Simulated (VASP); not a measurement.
# Al9Cl in VASP: a series of runs

Al9Cl is run at these levels: PBE; tasks: single point.

Everything below comes from runs of VASP 6.6.1. Logs are shortened: lines on timing, memory, paths and dates and some standing lists are left out, and cuts for length are marked.

## (1) The cell of the first run

The cell holds a slab with vacuum, 10 atoms: a = 2.854 Å, b = 9.806 Å, c = 20.290 Å, α = 90.00°, β = 90.00°, γ = 98.37°.

## (2) Single point, PBE

INCAR

```
SYSTEM = Al9Cl
PREC = Accurate
ENCUT = 400
EDIFF = 1E-6
ISMEAR = 0
SIGMA = 0.1
LREAL = .FALSE.
LASPH = .TRUE.
NELM = 120
ALGO = Normal
ISIF = 2
LWAVE = .FALSE.
LCHARG = .TRUE.
LDIPOL = .TRUE.
IDIPOL = 3
DIPOL = 0.5 0.5 0.333
GGA = PE
LELF = .TRUE.
LVHAR = .TRUE.
LVACPOTAV = .TRUE.
NBANDS = 28
GGA_COMPAT = .FALSE.
NELMDL = -8
```

KPOINTS

```
Automatic mesh
0
G
  9 3 1
  0 0 0
```

POSCAR

```
Al9Cl
1.0
    2.8535431553      0.0000000000      0.0000000000
   -1.4267715776      9.7014842380      0.0000000000
    0.0000000000      0.0000000000     20.2903703519
Al Cl
9 1
Direct
    0.5324432082      0.0648864163      0.1971378506
    0.6709612116      0.3419224231      0.2462112388
    0.2986648122      0.5973296244      0.2560259164
    0.9263684129      0.8527368258      0.2658405940
    0.0639544186      0.1277109169      0.3154271774
    0.1995835202      0.4042231294      0.3707799915
    0.8288001075      0.6596656514      0.3785021758
    0.4526153831      0.9110819252      0.3874246337
    0.5924854486      0.1814072004      0.4332286794
    0.8424854486      0.4314072004      0.4813765830
```

Potentials or basis: VASP PAW PBE potentials, release 64 (Al, Cl).

Launch:

```
> cat potpaw_PBE.64/Al/POTCAR potpaw_PBE.64/Cl/POTCAR > POTCAR
> mpirun -np 1 vasp_std > vasp.out
```

OUTCAR:

```text
SYSTEM = Al9Cl
   PREC = Accurate
   ENCUT = 400
   EDIFF = 1E-6
   ISMEAR = 0
   LREAL = .FALSE.
   LASPH = .TRUE.
   NELM = 120
   ISIF = 2
   GGA = PE
   NELMDL = -8

 ion  position               nearest neighbor table
   1  0.532  0.065  0.197-   5 2.86   5 2.86   4 2.87   4 2.87   2 2.87
   2  0.671  0.342  0.246-   3 2.87   3 2.87   1 2.87   5 2.89   5 2.89   6 2.96   6 2.97
   3  0.299  0.597  0.256-   2 2.87   2 2.87   4 2.87   4 2.87   7 2.93   7 2.93   6 2.99
   4  0.926  0.853  0.266-   5 2.85   1 2.87   1 2.87   3 2.87   3 2.87   8 2.90   8 2.91   7 2.96

   5  0.064  0.128  0.315-   9 2.83   9 2.83   4 2.85   1 2.86   1 2.86   2 2.89   2 2.89   6 2.91
                             8 2.93   8 2.93
   6  0.200  0.404  0.371-  10 2.49   7 2.86   7 2.87   9 2.88  10 2.89   9 2.89   5 2.91   2 2.96
                             2 2.97   3 2.99
   7  0.829  0.660  0.379-   8 2.83   8 2.83   6 2.86   6 2.87   3 2.93   3 2.93   4 2.96
   8  0.453  0.911  0.387-   9 2.78   7 2.83   7 2.83   4 2.90   4 2.91   5 2.93   5 2.93
   9  0.592  0.181  0.433-  10 2.64   8 2.78   5 2.83   5 2.83   6 2.88   6 2.89
  10  0.842  0.431  0.481-   6 2.49   9 2.64   6 2.89

  LATTYP: Found a base centered orthorhombic cell.
 ALAT       =     2.8535431553
 B/A-ratio  =     6.7996057603
 C/A-ratio  =     7.1105882223

  Lattice vectors:

 A1 = (   1.4267715776,  -9.7014842380,   0.0000000000)
 A2 = (   1.4267715777,   9.7014842380,   0.0000000000)
 A3 = (   0.0000000000,   0.0000000000,  20.2903703519)

Analysis of symmetry for initial positions (statically):
=====================================================================
 Subroutine PRICEL returns:
 Original cell was already a primitive cell.

 Routine SETGRP: Setting up the symmetry group for a
 base centered orthorhombic supercell.

 Subroutine GETGRP returns: Found  1 space group operations
 (whereof  1 operations were pure point group operations)
 out of a pool of  8 trial point group operations.

The static configuration has the point symmetry C_1 .

Analysis of symmetry for dynamics (positions and initial velocities):
=====================================================================
 Subroutine PRICEL returns:
 Original cell was already a primitive cell.

 Routine SETGRP: Setting up the symmetry group for a
 base centered orthorhombic supercell.

 Subroutine GETGRP returns: Found  1 space group operations
 (whereof  1 operations were pure point group operations)
 out of a pool of  8 trial point group operations.

The dynamic configuration has the point symmetry C_1 .

 Subroutine INISYM returns: Found  1 space group operations
 (whereof  1 operations are pure point group operations),
 and found     1 'primitive' translations

----------------------------------------------------------------------------------------

                                     Primitive cell

  volume of cell :     561.7106

  direct lattice vectors                    reciprocal lattice vectors
     2.853543155  0.000000000  0.000000000     0.350441520  0.051538506  0.000000000
    -1.426771578  9.701484238  0.000000000     0.000000000  0.103077011  0.000000000
     0.000000000  0.000000000 20.290370352     0.000000000  0.000000000  0.049284463

  length of vectors
     2.853543155  9.805838748 20.290370352     0.354211062  0.103077011  0.049284463

  position of ions in fractional coordinates (direct lattice)
     0.532443208  0.064886416  0.197137851
     0.670961212  0.341922423  0.246211239
     0.298664812  0.597329624  0.256025916
     0.926368413  0.852736826  0.265840594
     0.063954419  0.127710917  0.315427177
     0.199583520  0.404223129  0.370779992
     0.828800108  0.659665651  0.378502176
     0.452615383  0.911081925  0.387424634
     0.592485449  0.181407200  0.433228679
     0.842485449  0.431407200  0.481376583

  ion indices of the primitive-cell ions
   primitive index   ion index
                 1           1
                 2           2
                 3           3
                 4           4
                 5           5
                 6           6
                 7           7
                 8           8
                 9           9
                10          10

----------------------------------------------------------------------------------------

[... 37 lines left out ...]

 WARNING: IBZKPT: internal override: KBLOWUP is changed to .FALSE.
      ... skipping the blow-up phase ...

 Subroutine IBZKPT returns following result:
 ===========================================

 Found     14 irreducible k-points:

 Following reciprocal coordinates:
            Coordinates               Weight
  0.000000  0.000000  0.000000      1.000000
  0.111111 -0.000000  0.000000      2.000000
  0.222222 -0.000000  0.000000      2.000000
  0.333333 -0.000000  0.000000      2.000000
  0.444444 -0.000000  0.000000      2.000000
  0.000000  0.333333  0.000000      2.000000
  0.111111  0.333333  0.000000      2.000000
  0.222222  0.333333  0.000000      2.000000
  0.333333  0.333333  0.000000      2.000000
  0.444444  0.333333  0.000000      2.000000
 -0.444444  0.333333  0.000000      2.000000
 -0.333333  0.333333  0.000000      2.000000
 -0.222222  0.333333  0.000000      2.000000
 -0.111111  0.333333  0.000000      2.000000
   k-points           NKPTS =     14   k-points in BZ     NKDIM =     14   number of bands    NBANDS=     28
   number of dos      NEDOS =    301   number of ions     NIONS =     10
   total plane-waves  NPLWV = 179200
   dimension x,y,z NGX =    20 NGY =   64 NGZ =  140
   dimension x,y,z NGXF=    40 NGYF=  128 NGZF=  280
   ions per type =               9   1
   NGX,Y,Z   is equivalent  to a cutoff of  11.65, 10.85, 11.47 a.u.
   NGXF,Y,Z  is equivalent  to a cutoff of  23.30, 21.70, 22.94 a.u.
 SYSTEM =  Al9Cl
   PREC   = accura    normal or accurate (medium, high low for compatibility)
   ISTART =      0    job   : 0-new  1-cont  2-samecut
   ICHARG =      2    charge: 1-file 2-atom 10-const
   ISPIN  =      1    spin polarized calculation?
   LNONCOLLINEAR =      F non collinear calculations
   LSORBIT =      F    spin-orbit coupling
   LASPH  =      T    aspherical Exc in radial PAW
   ENCUT  =  400.0 eV  29.40 Ry    5.42 a.u.   4.65 15.99 33.09*2*pi/ulx,y,z
   NELM   =    120;   NELMIN=  2; NELMDL= -8     # of ELM steps
   EDIFF  = 0.1E-05   stopping-criterion for ELM
   LREAL  =      F    real-space projection
   EDIFFG = 0.1E-04   stopping-criterion for IOM
   NSW    =      0    number of steps for IOM
   IBRION =     -1    ionic relax: 0-MD 1-quasi-New 2-CG
   NFREE  =      0    steps in history (QN), initial steepest desc. (CG)
   ISIF   =      2    stress and relaxation
   ISYM   =      2    0-nonsym 1-usesym 2-fastsym
   POTIM  = 0.5000    time-step for ionic-motion
   TEBEG  =    0.0;   TEEND  =   0.0 temperature during run
   PSTRESS=    0.0 pullay stress
   NELECT =      34.0000    total number of electrons
   NUPDOWN=      -1.0000    fix difference up-down
   EMIN   =  10.00;   EMAX   =-10.00  energy-range for DOS
   EFERMI =   0.00;   METHOD = LEGACY
   ISMEAR =     0;   SIGMA  =   0.10  broadening in eV -4-tet -1-fermi 0-gaus
   EFERMI_NEDOS =   21; number of points for ismear=-14 and -15
   IALGO  =     38    algorithm
   IMIX   =      4    mixing-type and parameters
     AMIX     =   0.40;   BMIX     =  1.00
     AMIX_MAG =   1.60;   BMIX_MAG =  1.00
  volume/ion in A,a.u.               =      56.17       379.06
  Fermi-wavevector in a.u.,A,eV,Ry     =   0.642782  1.214682  5.621499  0.413169
  Thomas-Fermi vector in A             =   1.709565
   LORBIT       =      0    0 simple, 1 ext, 2 COOP (PROOUT), +10 PAW based schemes
   GGA     = PE    functional components
   LHFCALC =     F    Hartree Fock is set to
   AEXX    =    0.0000 exact exchange contribution
   IVDW    =     0    specifies the selected vdW correction
   LEPSILON=     F    determine dielectric tensor
   LRPA    =     F    only Hartree local field effects (RPA)
 non-spin polarized calculation
 Gauss-broadening in eV      SIGMA  =   0.10
  energy-cutoff  :      400.00
  volume of cell :      561.71
 maximum number of plane-waves:     10246
   NGX =  9   NGY = 31   NGZ = 67

 dipolmoment           0.000000      0.000000     -0.062694 electrons x Angstroem

 number of electron      34.0000000 magnetization

 dipolmoment           0.000000      0.000000      0.070311 electrons x Angstroem

 Free energy of the ion-electron system (eV)
  ---------------------------------------------------
  ext. energy  EPLUGINS =         0.00000000
  ---------------------------------------------------
  free energy    TOTEN  =       -33.35360995 eV

  energy without entropy =      -33.32398761  energy(sigma->0) =      -33.33879878

 E-fermi :  -0.7362     XC(G=0):  -3.9710

 val. band max:       -0.7483111669   @ k =   0.1111   0.3333   0.0000
 cond. band min:      -0.7245624746   @ k =   0.3333  -0.0000   0.0000
 fundamental gap:      0.0237486923
 Fermi energy:        -0.7361976399

 k-point     1 :       0.0000    0.0000    0.0000
  band No.  band energies     occupation
      1     -17.1350      2.00000
      2     -10.7831      2.00000
      3      -9.3170      2.00000
      4      -9.2074      2.00000
      5      -8.5468      2.00000
      6      -7.1753      2.00000
[... 423 lines left out ...]
     27       3.6495      0.00000
     28       3.8120      0.00000

------------------------ aborting loop because EDIFF is reached ----------------------------------------

  FORCE on cell =-STRESS in cart. coord.  units (eV):
  Direction    XX          YY          ZZ          XY          YZ          ZX
  --------------------------------------------------------------------------------------
  -------------------------------------------------------------------------------------
  Total       -2.3071108     -4.2187187      0.6749986      1.1852948     -0.8261830      0.1955192
  in kB       -6.5806144    -12.0331283      1.9253109      3.3808379     -2.3565369      0.5576829
  external PRESSURE =      -5.5628106 kB  Pullay stress =       0.0000000 kB

 VOLUME and BASIS-vectors are now :
 -----------------------------------------------------------------------------
  energy-cutoff  :      400.00
  volume of cell :      561.71
      direct lattice vectors                 reciprocal lattice vectors
     2.853543155  0.000000000  0.000000000     0.350441520  0.051538506  0.000000000
    -1.426771578  9.701484238  0.000000000     0.000000000  0.103077011  0.000000000
     0.000000000  0.000000000 20.290370352     0.000000000  0.000000000  0.049284463

 POSITION                                       TOTAL-FORCE (eV/Angst)
 -----------------------------------------------------------------------------------
      1.42677      0.62949      4.00000         0.005281      0.164035      0.041388
      1.42677      3.31715      4.99572         0.039574      0.033663     -0.065264
      0.00000      5.79498      5.19486        -0.037350      0.042229     -0.041148
      1.42677      8.27281      5.39400         0.010808     -0.253037     -0.185055
      0.00028      1.23899      6.40013        -0.025734      0.049879      0.088600
     -0.00721      3.92156      7.52326        -0.135908      0.161768      0.001368
      1.42382      6.39974      7.67995        -0.001778      0.185890     -0.090391
     -0.00835      8.83885      7.86099         0.014866     -0.051531      0.018780
      1.43186      1.75992      8.79037         0.078450     -0.192370      0.219747
      1.78855      4.18529      9.76731         0.051791     -0.140527      0.011976
 -----------------------------------------------------------------------------------
    total drift:                               -0.000249      0.000114      0.000067

  FREE ENERGIE OF THE ION-ELECTRON SYSTEM (eV)
  ---------------------------------------------------
  free  energy   TOTEN  =       -33.3536099479 eV

  energy  without entropy=      -33.3239876095  energy(sigma->0) =      -33.33879878

 vacuum level on the upper side and lower side of the slab         3.930         3.471
```

Wall time 2.4 min (1 thread of Intel Xeon 6975P-C (Granite Rapids), shared host); peak memory 0.47 GiB.

Results:

| Quantity | Value |
| --- | --- |
| Free energy | -33.3536 eV |
| Largest force | 0.314 eV/Å |
| Band gap on the k mesh | zero (band 17 reaches -0.35 eV, above the bottom of band 18 at -1.08 eV) |

Forces on the atoms (eV/Å):
```
Al   0.005  0.164  0.041
Al   0.040  0.034 -0.065
Al  -0.037  0.042 -0.041
Al   0.011 -0.253 -0.185
Al  -0.026  0.050  0.089
Al  -0.136  0.162  0.001
Al  -0.002  0.186 -0.090
Al   0.015 -0.052  0.019
Al   0.078 -0.192  0.220
Cl   0.052 -0.141  0.012
```

## (3) Single point, PBE

INCAR

```
  ALGO = Normal
  DIPOL = 0.5 0.5 0.334
  EDIFF = 1E-6
  ENCUT = 400
  GGA = PE
  GGA_COMPAT = False
  IDIPOL = 3
  ISIF = 2
  ISMEAR = 0
  LASPH = True
  LCHARG = False
  LDIPOL = True
  LREAL = False
  LWAVE = False
  NBANDS = 28
  NELM = 120
  NELMDL = -8
  PREC = Accurate
  SIGMA = 0.1
```

KPOINTS

```
k-points
0
Gamma
  9 3 1
```

POSCAR, as its differences from that of step 2:

```diff
@@ -17,2 +17,2 @@
     0.5924854486      0.1814072004      0.4332286794
-    0.8424854486      0.4314072004      0.4813765830
+    0.8424854486      0.9314072004      0.4884416597
```

Potentials or basis: VASP PAW PBE potentials, release 64 (Al, Cl).

Launch:

```
> cat potpaw_PBE.64/Al/POTCAR potpaw_PBE.64/Cl/POTCAR > POTCAR
> mpirun -np 1 vasp_std > vasp.out
```

It took 2.8 min on 1 thread of Intel Xeon 6975P-C (Granite Rapids), shared host; peak memory 0.47 GiB.

It converged, with:

```
Free energy            : -33.6481 eV
Largest force          : 0.586 eV/Å
Band gap on the k mesh : zero (band 17 reaches -0.28 eV, above the bottom of band 18 at -1.10 eV)
```

Forces on the atoms (eV/Å):
```
Al  -0.034  0.077  0.044
Al  -0.017  0.107  0.035
Al   0.002 -0.065 -0.005
Al  -0.034 -0.125 -0.115
Al   0.067 -0.201  0.053
Al  -0.011  0.247  0.004
Al   0.042 -0.288 -0.149
Al   0.005 -0.310  0.084
Al   0.070  0.578  0.066
Cl  -0.089 -0.020 -0.017
```

Levels at points of the mesh, in eV from the Fermi level:
```tsv
k point	band 13	band 14	band 15	band 16	band 17	band 18	band 19	band 20	band 21	band 22
(0.00, 0.00, 0.00)	-2.06	-1.71	-1.49	-1.44	-1.03	0.03	1.36	1.86	2.24	2.73
```

## (4) Single point, PBE

INCAR

```
SYSTEM = Al9Cl
PREC = Accurate
ENCUT = 400
EDIFF = 1E-6
ISMEAR = 0
SIGMA = 0.1
LREAL = .False.
LASPH = .True.
NELM = 120
ALGO = Normal
ISIF = 2
LWAVE = .False.
LCHARG = .True.
LDIPOL = .True.
IDIPOL = 3
DIPOL = 0.5 0.5 0.333
GGA = PE
LELF = .True.
LVHAR = .True.
LVACPOTAV = .True.
NBANDS = 28
GGA_COMPAT = .False.
NELMDL = -8
```

KPOINTS

```
Automatic mesh
0
Gamma
  9 3 1
  0 0 0
```

POSCAR, as its differences from that of step 3:

```diff
@@ -17,2 +17,2 @@
     0.5924854486      0.1814072004      0.4332286794
-    0.8424854486      0.9314072004      0.4884416597
+    1.3424854486      0.4314072004      0.4837568489
```

Launch:

```
> cat potpaw_PBE.64/Al/POTCAR potpaw_PBE.64/Cl/POTCAR > POTCAR
> mpirun -np 1 vasp_std > vasp.out
```

Wall time 3.8 min (1 thread of Intel Xeon 6975P-C (Granite Rapids), shared host); peak memory 0.47 GiB.

Results (log left out):

| Quantity | Value |
| --- | --- |
| Free energy | -33.3646 eV |
| Largest force | 0.329 eV/Å |
| Band gap on the k mesh | zero (band 17 reaches -0.43 eV, above the bottom of band 18 at -1.17 eV) |

Forces on the atoms (eV/Å):
```
Al   0.014  0.168  0.030
Al  -0.027  0.038 -0.120
Al   0.001  0.069 -0.015
Al  -0.010 -0.277 -0.176
Al   0.030  0.013  0.091
Al   0.114  0.166  0.151
Al  -0.002  0.183 -0.119
Al  -0.001 -0.085  0.026
Al  -0.139 -0.242  0.141
Cl   0.021 -0.032 -0.008
```

Levels at points of the mesh, in eV from the Fermi level:
```
           k point  band 14  band 15  band 16  band 17  band 18  band 19  band 20  band 21
(0.00, 0.00, 0.00)    -1.79    -1.47    -0.69    -0.64    -0.39     0.97     2.08     2.53
```

(Part 1 of 2 ends here.)
